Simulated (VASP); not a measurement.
# ScPd (Pm-3m) in VASP: relaxation of cell and atoms with PBEsol

Aim: the relaxation of cell and atoms of ScPd with PBEsol.

Program: VASP 6.6.1. These are calculated values, not measurements. Logs are shortened: lines on timing, memory, paths and dates and some standing lists are left out, and cuts for length are marked.

## (1) The cell of the first run

It takes space group Pm-3m (No. 221, cubic). Conventional cell: a = 3.268 Å, b = 3.268 Å, c = 3.268 Å, α = 90.00°, β = 90.00°, γ = 90.00°. Sc (site symmetry m-3m) is surrounded by 8 Pd at 2.83 Å. Pd (site symmetry m-3m) is surrounded by 8 Sc at 2.83 Å.

## (2) Relaxation of cell and atoms, PBEsol (cell and atoms relaxed tightly for response)

File INCAR:

```
SYSTEM = ScPd
PREC = Accurate
ENCUT = 600
EDIFF = 1E-6
ISMEAR = -1
SIGMA = 0.15
LREAL = .FALSE.
LASPH = .TRUE.
NELM = 100
ALGO = Fast
ISIF = 3
LWAVE = .FALSE.
LCHARG = .FALSE.
GGA = PS
IBRION = 2
NSW = 80
EDIFFG = -0.001
```

File KPOINTS:

```
Automatic mesh
0
G
  12 12 12
  0 0 0
```

File POSCAR:

```
ScPd
1.0
    3.2678601076      0.0000000000      0.0000000000
    0.0000000000      3.2678601076      0.0000000000
    0.0000000000      0.0000000000      3.2678601076
Sc Pd
1 1
Direct
    0.5000000000      0.5000000000      0.5000000000
    0.0000000000      0.0000000000      0.0000000000
```

Potentials or basis: VASP PAW PBE potentials, release 64 (Sc_sv, Pd).

The run is started by

```console
cat potpaw_PBE.64/Sc_sv/POTCAR potpaw_PBE.64/Pd/POTCAR > POTCAR
mpirun -np 1 vasp_std > vasp.out
```

OUTCAR:

```text
SYSTEM = ScPd
   PREC = Accurate
   ENCUT = 600
   EDIFF = 1E-6
   ISMEAR = -1
   LREAL = .FALSE.
   LASPH = .TRUE.
   NELM = 100
   ISIF = 3
   GGA = PS
   IBRION = 2
   NSW = 80
   EDIFFG = -0.001

 ion  position               nearest neighbor table
   1  0.500  0.500  0.500-   2 2.83   2 2.83   2 2.83   2 2.83   2 2.83   2 2.83   2 2.83   2 2.83

   2  0.000  0.000  0.000-   1 2.83   1 2.83   1 2.83   1 2.83   1 2.83   1 2.83   1 2.83   1 2.83

  LATTYP: Found a simple cubic cell.
 ALAT       =     3.2678601076

  Lattice vectors:

 A1 = (   3.2678601076,   0.0000000000,   0.0000000000)
 A2 = (   0.0000000000,   3.2678601076,   0.0000000000)
 A3 = (   0.0000000000,   0.0000000000,   3.2678601076)

Analysis of symmetry for initial positions (statically):
=====================================================================
 Subroutine PRICEL returns:
 Original cell was already a primitive cell.

 Routine SETGRP: Setting up the symmetry group for a
 simple cubic supercell.

 Subroutine GETGRP returns: Found 48 space group operations
 (whereof 48 operations were pure point group operations)
 out of a pool of 48 trial point group operations.

The static configuration has the point symmetry O_h .

Analysis of symmetry for dynamics (positions and initial velocities):
=====================================================================
 Subroutine PRICEL returns:
 Original cell was already a primitive cell.

 Routine SETGRP: Setting up the symmetry group for a
 simple cubic supercell.

 Subroutine GETGRP returns: Found 48 space group operations
 (whereof 48 operations were pure point group operations)
 out of a pool of 48 trial point group operations.

The dynamic configuration has the point symmetry O_h .

 Subroutine INISYM returns: Found 48 space group operations
 (whereof 48 operations are pure point group operations),
 and found     1 'primitive' translations

----------------------------------------------------------------------------------------

                                     Primitive cell

  volume of cell :      34.8972

  direct lattice vectors                    reciprocal lattice vectors
     3.267860108  0.000000000  0.000000000     0.306010651  0.000000000  0.000000000
     0.000000000  3.267860108  0.000000000     0.000000000  0.306010651  0.000000000
     0.000000000  0.000000000  3.267860108     0.000000000  0.000000000  0.306010651

  length of vectors
     3.267860108  3.267860108  3.267860108     0.306010651  0.306010651  0.306010651

  position of ions in fractional coordinates (direct lattice)
     0.500000000  0.500000000  0.500000000
     0.000000000  0.000000000  0.000000000

  ion indices of the primitive-cell ions
   primitive index   ion index
                 1           1
                 2           2
[... 101 lines left out ...]
   LEPSILON=     F    determine dielectric tensor
   LRPA    =     F    only Hartree local field effects (RPA)
 conjugate gradient relaxation of ions
 non-spin polarized calculation
 RMM-DIIS sequential band-by-band and
  energy-cutoff  :      600.00
  volume of cell :       34.90
 maximum number of plane-waves:      1189
 NGX is ok and might be reduce to    28
   NGX = 13   NGY = 13   NGZ = 13

--------------------------------------- Ionic step        1  -------------------------------------------

 number of electron      21.0000005 magnetization

 Free energy of the ion-electron system (eV)
  ---------------------------------------------------
  ext. energy  EPLUGINS =         0.00000000
  ---------------------------------------------------
  free energy    TOTEN  =       -14.39913098 eV

  energy without entropy =      -14.29271949  energy(sigma->0) =      -14.34592523

------------------------ aborting loop because EDIFF is reached ----------------------------------------

  FORCE on cell =-STRESS in cart. coord.  units (eV):
  Direction    XX          YY          ZZ          XY          YZ          ZX
  --------------------------------------------------------------------------------------
  -------------------------------------------------------------------------------------
  Total        0.0447139      0.0447139      0.0447139      0.0000000      0.0000000     -0.0000000
  in kB        2.0528770      2.0528770      2.0528770      0.0000000      0.0000000     -0.0000000
  external PRESSURE =       2.0528770 kB  Pullay stress =       0.0000000 kB
[... 59 lines left out ...]
--------------------------------------- Ionic step        3  -------------------------------------------

 number of electron      21.0000005 magnetization

 Free energy of the ion-electron system (eV)
  ---------------------------------------------------
  ext. energy  EPLUGINS =         0.00000000
  ---------------------------------------------------
  free energy    TOTEN  =       -14.39916138 eV

  energy without entropy =      -14.29269061  energy(sigma->0) =      -14.34592600

 E-fermi :   7.4338     XC(G=0): -11.9297

 val. band max:        7.4095966642   @ k =   0.5000   0.5000   0.1667
 cond. band min:       7.4479387879   @ k =   0.5000   0.4167   0.2500
 fundamental gap:      0.0383421237
 Fermi energy:         7.4338068915

 k-point     1 :       0.0000    0.0000    0.0000
  band No.  band energies     occupation
      1     -42.1353      2.00000
      2     -20.7526      2.00000
      3     -20.7526      2.00000
      4     -20.7526      2.00000
      5       0.5737      2.00000
      6       2.6508      2.00000
      7       2.6508      2.00000
      8       4.5322      2.00000
      9       4.5322      2.00000
     10       4.5322      2.00000
     11       8.6276      0.00070
     12       8.6276      0.00070
     13      10.7827      0.00000
     14      10.7827      0.00000
[... 377 lines left out ...]
      1     -42.1003      2.00000
      2     -20.9427      2.00000
      3     -20.8974      2.00000
      4     -20.7225      2.00000
      5       2.7303      2.00000
      6       2.9098      2.00000
      7       3.8671      2.00000
      8       4.0147      2.00000
      9       4.6453      2.00000
     10       5.8158      1.99996
     11       7.5693      0.57670
     12       8.5785      0.00097
     13       8.9026      0.00011
     14      10.0838      0.00000

 [... further k-points ...]

------------------------ aborting loop because EDIFF is reached ----------------------------------------

  FORCE on cell =-STRESS in cart. coord.  units (eV):
  Direction    XX          YY          ZZ          XY          YZ          ZX
  --------------------------------------------------------------------------------------
  -------------------------------------------------------------------------------------
  Total       -0.0019871     -0.0019871     -0.0019871     -0.0000000     -0.0000000      0.0000000
  in kB       -0.0911033     -0.0911033     -0.0911033     -0.0000000     -0.0000000      0.0000000
  external PRESSURE =      -0.0911033 kB  Pullay stress =       0.0000000 kB
[... 17 lines left out ...]
  FREE ENERGIE OF THE ION-ELECTRON SYSTEM (eV)
  ---------------------------------------------------
  free  energy   TOTEN  =       -14.3991613844 eV

  energy  without entropy=      -14.2926906146  energy(sigma->0) =      -14.34592600

 reached required accuracy - stopping structural energy minimisation
```

OSZICAR:

```text
N       E                     dE             d eps       ncg     rms          rms(c)
DAV:   1     0.240774078895E+03    0.24077E+03   -0.11225E+04  2376   0.173E+03
DAV:   2     0.349941249299E+01   -0.23727E+03   -0.23378E+03  2400   0.480E+02
DAV:   3    -0.155630116489E+02   -0.19062E+02   -0.18275E+02  3738   0.129E+02
[... 27 lines left out ...]
RMM:   3    -0.143991571446E+02    0.19206E-03   -0.48325E-04  2574   0.331E-01    0.319E-02
RMM:   4    -0.143991590886E+02   -0.19440E-05   -0.21340E-04  2898   0.144E-01    0.165E-02
RMM:   5    -0.143991607834E+02   -0.16948E-05   -0.28275E-05  2614   0.740E-02    0.968E-03
RMM:   6    -0.143991611221E+02   -0.33872E-06   -0.12535E-05  2326   0.423E-02    0.232E-03
RMM:   7    -0.143991613844E+02   -0.26233E-06   -0.26454E-06  1653   0.251E-02
   3 F= -.14399161E+02 E0= -.14345926E+02  d E =-.304060E-04
```

Wall time 2 min (1 thread of Intel Xeon Platinum 8259CL at 2.50GHz (Skylake/Cascade Lake), shared host); peak memory 0.2 GiB.

Results:

```
Free energy                            : -14.3992 eV
Relaxed volume                         : 17.47 Å³/atom
Relaxed cell                           : a = 3.269 Å, b = 3.269 Å, c = 3.269 Å, α = 90.00°, β = 90.00°, γ = 90.00°
Space group after relaxing (to 0.05 Å) : Pm-3m (No. 221)
Energy gained by relaxing              : 0.0 meV/atom
Ionic steps                            : 3
Pressure after relaxing                : 0.0 GPa
Band gap on the k mesh                 : none (metal or under the smearing width)
```

Final structure:
```
Sc Pd
1.0
     3.26939    0.00000    0.00000
     0.00000    3.26939    0.00000
     0.00000    0.00000    3.26939
Sc Pd
1 1
Cartesian
  1.6347 1.6347 1.6347
  0.0000 0.0000 0.0000
```

Caveat: the PAW data sets were made with another functional, which shifts forces and pressure a little.
